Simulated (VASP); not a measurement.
# HfO2 with LDA: from relaxation to properties, part 6 of 8

What structure does HfO2 take at this level, and what are its properties? The start is a cell from a database of measured crystal structures.

VASP 6.6.1, plane waves and PAW; the level of theory is named at each step.

So far, gap on the k-mesh (eV): step 2 (relaxing cell and atoms (LDA)) 3.99; step 6 (density of states (LDA)) 3.96; step 7 (vibrations at Γ (LDA)) 3.99.

## Step 8: Band structure (LDA + SOC)

This step: LDA, spin-orbit coupling; plane waves and PAW (Hf_pv, O) (VASP 6.6.1).

The mesh alone shows little of the dispersion and can miss band extrema, so KPOINTS_OPT adds a path through the symmetry points after the self-consistent cycle. Spin-orbit coupling needs spinors and the noncollinear program, where each band holds one electron.

INCAR reads:

```
SYSTEM = HfO2
PREC = Accurate
ENCUT = 520
EDIFF = 1E-06
NELM = 100
ISMEAR = 0
SIGMA = 0.05
LREAL = .FALSE.
ALGO = Normal
GGA = CA
LNONCOLLINEAR = .TRUE.
MAGMOM = 0 0 0 0 0 0 0 0 0 0 0 0 0 0 0 0 0 0 0 0 0 0 0 0 0 0 0 0 0 0 0 0 0 0 0 0
NBANDS = 112
GGA_COMPAT = .FALSE.
LASPH = .TRUE.
LSORBIT = .TRUE.
LMAXMIX = 4
LORBIT = 11
LWAVE = .FALSE.
LCHARG = .FALSE.
KPAR = 8
```

POSCAR reads:

```
HfO2
1.0
    5.0336813413      0.0000000000     -0.0097849108
    0.0000000000      5.1235478694      0.0000000000
   -0.8545688471      0.0000000000      5.1268384580
Hf O
4 8
Direct
    0.2778888584      0.0425467018      0.2080372774
    0.7221111416      0.5425467018      0.2919627226
    0.7221111416      0.9574532982      0.7919627226
    0.2778888584      0.4574532982      0.7080372774
    0.4463862549      0.7584811642      0.4815818632
    0.5536137451      0.2584811642      0.0184181368
    0.5536137451      0.2415188358      0.5184181368
    0.4463862549      0.7415188358      0.9815818632
    0.0728063666      0.3405070174      0.3380925450
    0.9271936334      0.8405070174      0.1619074550
    0.9271936334      0.6594929826      0.6619074550
    0.0728063666      0.1594929826      0.8380925450
```

KPOINTS reads:

```
Automatic mesh
0
Gamma
4 4 4
0 0 0
```

KPOINTS_OPT reads:

```
Line mode
12
Line-mode
Reciprocal
  0.00000000   0.00000000   0.00000000 GAMMA
  0.00000000   0.00000000   0.50000000 Y

  0.00000000   0.00000000   0.50000000 Y
 -0.43139056   0.00000000   0.57409106 H

 -0.43139056   0.00000000   0.57409106 H
 -0.50000000   0.00000000   0.50000000 C

 -0.50000000   0.00000000   0.50000000 C
 -0.50000000   0.50000000   0.50000000 E

 -0.50000000   0.50000000   0.50000000 E
 -0.56860944   0.50000000   0.42590894 M1

 -0.56860944   0.50000000   0.42590894 M1
 -0.50000000   0.50000000   0.00000000 A

 -0.50000000   0.50000000   0.00000000 A
 -0.50000000   0.00000000   0.00000000 X

 -0.50000000   0.00000000   0.00000000 X
 -0.56860944   0.00000000   0.42590894 H1

 -0.43139056   0.50000000   0.57409106 M
  0.00000000   0.50000000   0.50000000 D

  0.00000000   0.50000000   0.50000000 D
  0.00000000   0.50000000   0.00000000 Z

  0.00000000   0.00000000   0.50000000 Y
  0.00000000   0.50000000   0.50000000 D
```

The projector-augmented-wave data sets are Hf_pv and O (LDA family, release 64).

Started as:

```
mpirun -np 8 vasp_ncl
```

Output:

```text
[... set-up lines as in an earlier step ...]
 entering main loop
       N       E                     dE             d eps       ncg     rms          rms(c)
DAV:   1     0.577404343722E+03    0.57740E+03   -0.49936E+04  6720   0.158E+03
DAV:   2    -0.113552493352E+03   -0.69096E+03   -0.65943E+03  8048   0.421E+02
DAV:   3    -0.155828131228E+03   -0.42276E+02   -0.41994E+02  8040   0.942E+01
DAV:   4    -0.156520889476E+03   -0.69276E+00   -0.69071E+00  8000   0.127E+01
DAV:   5    -0.156534886200E+03   -0.13997E-01   -0.13982E-01  7856   0.166E+00    0.135E+02
DAV:   6    -0.136192333813E+03    0.20343E+02   -0.10379E+02  7360   0.425E+01    0.108E+02
DAV:   7    -0.135693990619E+03    0.49834E+00   -0.57103E+00  7960   0.116E+01    0.598E+01
DAV:   8    -0.135612245805E+03    0.81745E-01   -0.42982E-01  7400   0.365E+00    0.205E+01
DAV:   9    -0.135566270640E+03    0.45975E-01   -0.20278E-01  8080   0.192E+00    0.222E+00
DAV:  10    -0.135557153793E+03    0.91168E-02   -0.21081E-02  7480   0.798E-01    0.130E+00
DAV:  11    -0.135557093093E+03    0.60700E-04   -0.29565E-03  8312   0.279E-01    0.222E-01
DAV:  12    -0.135557088335E+03    0.47578E-05   -0.47165E-04  7856   0.106E-01    0.833E-02
DAV:  13    -0.135557090650E+03   -0.23156E-05   -0.30605E-05  9056   0.356E-02    0.366E-02
DAV:  14    -0.135557092741E+03   -0.20905E-05   -0.48708E-06  6824   0.992E-03    0.144E-02
DAV:  15    -0.135557092424E+03    0.31660E-06   -0.13786E-06  5528   0.643E-03
   1 F= -.13555709E+03 E0= -.13555709E+03  d E =-.568874E-19  mag=     0.0000    -0.0000     0.0000
 Start KPOINTS_OPT (optional k-point list driver)
k-point batch [1-30\132]
       N       E                     dE             ncg
DAV:   1    -0.331384711250E+04   -0.44291E+05     6720
DAV:   2    -0.226683061518E+05   -0.19354E+05     7864
DAV:   3    -0.240529874661E+05   -0.13847E+04     8200
DAV:   4    -0.240842503339E+05   -0.31263E+02     8000
DAV:   5    -0.240852040336E+05   -0.95370E+00     7984
DAV:   6    -0.240852458945E+05   -0.41861E-01     8360
DAV:   7    -0.240852470090E+05   -0.11144E-02     8008
DAV:   8    -0.240852470634E+05   -0.54424E-04     7048
DAV:   9    -0.240852470659E+05   -0.25459E-05     5616
DAV:  10    -0.240852470661E+05   -0.17308E-06     5160
[...]
k-point batch [121-132\132]
       N       E                     dE             ncg
DAV:   1     0.342419342227E+05   -0.23012E+05     2688
DAV:   2     0.264244320875E+05   -0.78175E+04     3160
DAV:   3     0.258863830609E+05   -0.53805E+03     3248
DAV:   4     0.258740896705E+05   -0.12293E+02     3208
DAV:   5     0.258737064398E+05   -0.38323E+00     3224
DAV:   6     0.258736895429E+05   -0.16897E-01     3240
DAV:   7     0.258736889536E+05   -0.58934E-03     3224
DAV:   8     0.258736889262E+05   -0.27389E-04     2672
DAV:   9     0.258736889246E+05   -0.15807E-05     2328
DAV:  10     0.258736889245E+05   -0.10967E-06     2016
```

Wall time 5.6 min (8 MPI ranks of Intel Xeon 6975P-C (Granite Rapids), shared host); peak memory 9.8 GiB; 44 min of CPU time.

From OUTCAR (step 8):

```text
   k-points           NKPTS =     30   k-points in BZ     NKDIM =     30   number of bands    NBANDS=    112

   NELECT =      88.0000    total number of electrons

 E-fermi :   3.5268

 k-point     1 :       0.0000    0.0000    0.0000
  band No.  band energies     occupation
    ...
     84       2.7194      1.00000
     85       3.0586      1.00000
     86       3.0586      1.00000
     87       3.2243      1.00000
     88       3.2243      1.00000
     89       7.5982      0.00000
     90       7.5982      0.00000
     91       8.3193      0.00000
     92       8.3193      0.00000
     93       8.4049      0.00000
    ...

  Total        0.1350292      0.1861615      0.1686822      0.0000000      0.0000000     -0.0254640
  in kB        1.6367143      2.2564982      2.0446292      0.0000000      0.0000000     -0.3086543
  external PRESSURE =       1.9792806 kB  Pullay stress =       0.0000000 kB

 POSITION                                       TOTAL-FORCE (eV/Angst)
 -----------------------------------------------------------------------------------
      1.22102      0.21799      1.06385        -0.005165      0.004472      0.009144
      3.38538      2.77976      1.48978         0.005165      0.004472     -0.009144
      2.95809      4.90556      4.05320         0.005165     -0.004472     -0.009144
      0.79374      2.34378      3.62727        -0.005165     -0.004472      0.009144
      1.83542      3.88611      2.46462        -0.004453     -0.001424      0.000805
      2.77098      1.32434      0.08901         0.004453     -0.001424     -0.000805
      2.34369      1.23743      2.65243         0.004453      0.001424     -0.000805
      1.40814      3.79921      5.02804        -0.004453      0.001424      0.000805
      0.07756      1.74460      1.73263        -0.005036     -0.000013     -0.009988
      4.52884      4.30638      0.82100         0.005036     -0.000013      0.009988
      4.10155      3.37894      3.38442         0.005036      0.000013      0.009988
     -0.34972      0.81717      4.29605        -0.005036      0.000013     -0.009988
 -----------------------------------------------------------------------------------
    total drift:                               -0.000000     -0.000000     -0.000000

  FREE ENERGIE OF THE ION-ELECTRON SYSTEM (eV)
  ---------------------------------------------------
  free  energy   TOTEN  =      -135.5570924243 eV

  energy  without entropy=     -135.5570924243  energy(sigma->0) =     -135.55709242

 Spin-Orbit-Coupling matrix elements
 Ion:    1  E_soc:     -1.2799734
 Ion:    2  E_soc:     -1.2799734
 Ion:    3  E_soc:     -1.2799734
 Ion:    4  E_soc:     -1.2799734
 Ion:    5  E_soc:     -0.0005733
 Ion:    6  E_soc:     -0.0005733
 Ion:    7  E_soc:     -0.0005733
 Ion:    8  E_soc:     -0.0005733
 Ion:    9  E_soc:     -0.0005776
 Ion:   10  E_soc:     -0.0005776
 Ion:   11  E_soc:     -0.0005776
 Ion:   12  E_soc:     -0.0005776

 magnetization (x)
# of ion       s       p       d       tot
------------------------------------------
    1       -0.000  -0.000  -0.000  -0.000
    2        0.000   0.000   0.000   0.000
    3       -0.000  -0.000  -0.000  -0.000
    4        0.000   0.000   0.000   0.000
    5        0.000   0.000   0.000   0.000
    6       -0.000  -0.000   0.000  -0.000
    7        0.000   0.000   0.000   0.000
    8       -0.000  -0.000   0.000  -0.000
    9        0.000  -0.000   0.000   0.000
   10       -0.000   0.000   0.000  -0.000
   11        0.000  -0.000   0.000   0.000
   12       -0.000   0.000   0.000  -0.000
--------------------------------------------------
tot          0.000   0.000  -0.000  -0.000

 magnetization (y)
# of ion       s       p       d       tot
------------------------------------------
    1        0.000   0.000   0.000   0.000
    2        0.000   0.000   0.000   0.000
    3        0.000   0.000   0.000   0.000
    4        0.000   0.000   0.000   0.000
    5        0.000   0.000   0.000   0.000
    6        0.000   0.000   0.000   0.000
    7        0.000   0.000   0.000   0.000
    8        0.000   0.000   0.000   0.000
    9       -0.000  -0.000   0.000  -0.000
   10       -0.000  -0.000   0.000  -0.000
   11       -0.000  -0.000   0.000  -0.000
   12       -0.000  -0.000   0.000  -0.000
--------------------------------------------------
tot          0.000   0.000   0.000   0.000

 magnetization (z)
# of ion       s       p       d       tot
------------------------------------------
    1        0.000  -0.000  -0.000  -0.000
    2       -0.000   0.000   0.000   0.000
    3        0.000  -0.000  -0.000  -0.000
    4       -0.000   0.000   0.000   0.000
    5        0.000   0.000   0.000   0.000
    6       -0.000  -0.000   0.000  -0.000
    7        0.000   0.000   0.000   0.000
    8       -0.000  -0.000   0.000  -0.000
    9       -0.000  -0.000   0.000  -0.000
   10        0.000   0.000   0.000   0.000
   11       -0.000  -0.000   0.000  -0.000
   12        0.000   0.000   0.000   0.000
--------------------------------------------------
tot         -0.000   0.000   0.000   0.000

[... 7 parts as in an earlier step ...]

[... 9 further parts left out ...]
```

This step gave:

```yaml
scf_cycles: 15
bands: 112
irreducible_k_points: 30
free_energy_toten: -135.5571 eV
fermi_energy: 3.527 eV
pressure: 0.1979 GPa
least_gap_on_mesh_and_path: 3.907 eV
least_direct_gap_on_mesh_and_path: 3.988 eV
conduction_bottom_at_k: 0.5, 0, 0
least_direct_gap_at_k: -0.5187, 0, 0.1162
```

On-site spin-orbit energy by atom:

```tsv
atom	on-site spin-orbit energy (eV)
Hf1	-1.28
Hf2	-1.28
Hf3	-1.28
Hf4	-1.28
O5	0.00
O6	0.00
O7	0.00
O8	0.00
O9	0.00
O10	0.00
O11	0.00
O12	0.00
```

The electronic bands at the labelled points (eV, zero at the valence-band top; v1 is the highest filled band, c1 the lowest empty one):

```tsv
point	v4	v3	v2	v1	c1	c2	c3	c4
Γ	-0.17	-0.17	0.00	0.00	4.37	4.37	5.09	5.09
0.55 of the way	-0.38	-0.38	-0.24	-0.24	4.50	4.50	4.85	4.85
Y	-0.49	-0.49	-0.49	-0.49	4.66	4.66	4.66	4.66
0.55 of the way	-0.45	-0.45	-0.37	-0.37	4.35	4.35	4.59	4.59
H	-0.64	-0.64	-0.32	-0.32	4.18	4.18	4.42	4.42
0.55 of the way	-0.54	-0.54	-0.39	-0.39	4.23	4.23	4.34	4.34
C	-0.46	-0.46	-0.46	-0.46	4.28	4.28	4.28	4.28
0.55 of the way	-0.66	-0.66	-0.66	-0.66	4.32	4.32	4.37	4.37
E	-0.76	-0.76	-0.68	-0.68	4.49	4.49	4.52	4.52
0.55 of the way	-0.75	-0.75	-0.68	-0.68	4.50	4.50	4.53	4.53
M1	-0.73	-0.73	-0.67	-0.67	4.51	4.51	4.54	4.54
0.55 of the way	-0.76	-0.76	-0.74	-0.74	4.63	4.63	4.65	4.65
A	-0.64	-0.64	-0.64	-0.64	4.69	4.69	4.69	4.69
0.55 of the way	-0.62	-0.62	-0.35	-0.35	4.20	4.20	4.69	4.69
X	-0.40	-0.40	-0.10	-0.10	3.91	3.91	5.08	5.08
0.45 of the way	-0.45	-0.45	-0.05	-0.05	3.97	3.97	4.89	4.89
H1	-0.64	-0.64	-0.32	-0.32	4.18	4.18	4.42	4.42
jump to M	-0.73	-0.73	-0.67	-0.67	4.51	4.51	4.54	4.54
0.45 of the way	-0.65	-0.65	-0.61	-0.61	4.60	4.60	4.61	4.61
D	-0.66	-0.66	-0.59	-0.59	4.84	4.84	4.88	4.88
0.55 of the way	-0.55	-0.55	-0.50	-0.50	4.92	4.92	4.94	4.94
Z	-0.46	-0.46	-0.46	-0.46	4.95	4.95	4.95	4.95
jump to Y	-0.49	-0.49	-0.49	-0.49	4.66	4.66	4.66	4.66
0.55 of the way	-0.62	-0.62	-0.62	-0.62	4.71	4.71	4.77	4.77
D	-0.66	-0.66	-0.59	-0.59	4.84	4.84	4.88	4.88
```

Of the projections kept (Hf, O), the largest for each band there; the rest of the weight can lie on other orbitals:

```tsv
point	v4	v3	v2	v1	c1	c2	c3	c4
Γ	O 0.91	O 0.91	O 0.99	O 0.99	Hf 0.95	Hf 0.95	Hf 0.98	Hf 0.98
Y	O 0.92	O 0.92	O 0.92	O 0.92	Hf 0.83	Hf 0.83	Hf 0.83	Hf 0.83
H	O 0.87	O 0.87	O 0.94	O 0.94	Hf 0.87	Hf 0.87	Hf 0.87	Hf 0.87
C	O 0.92	O 0.92	O 0.92	O 0.92	Hf 0.87	Hf 0.87	Hf 0.87	Hf 0.87
E	O 0.86	O 0.86	O 0.86	O 0.86	Hf 0.82	Hf 0.82	Hf 0.84	Hf 0.84
M1	O 0.87	O 0.87	O 0.87	O 0.87	Hf 0.82	Hf 0.82	Hf 0.83	Hf 0.83
```

The gap moves by -0.02 eV against LDA, which ran on another mesh.

The path shows an indirect gap of 3.91 eV (valence top at Γ, conduction bottom at X). The least direct gap is 3.99 eV.

(Continued in part 7 of 8.)

[Lines on the potential files, build, host, timing and source positions are cut from VASP's logs without a mark.]

[Logs are printed without paths, hosts, clocks, repeated set-up lines and the standing remarks that a program may print on its own settings, such as how far it seeks lower states.]

[Hosts, paths, dates, database ids (printed as entryN), source tags and the programs' standing remarks are cut or masked in the printed files.]

[A measured line is paired with the nearest computed mode of its activity, which favours agreement.]

[In band tables of VASP the shares of atoms and orbitals are scaled to a sum of 1 inside the atoms' spheres.]
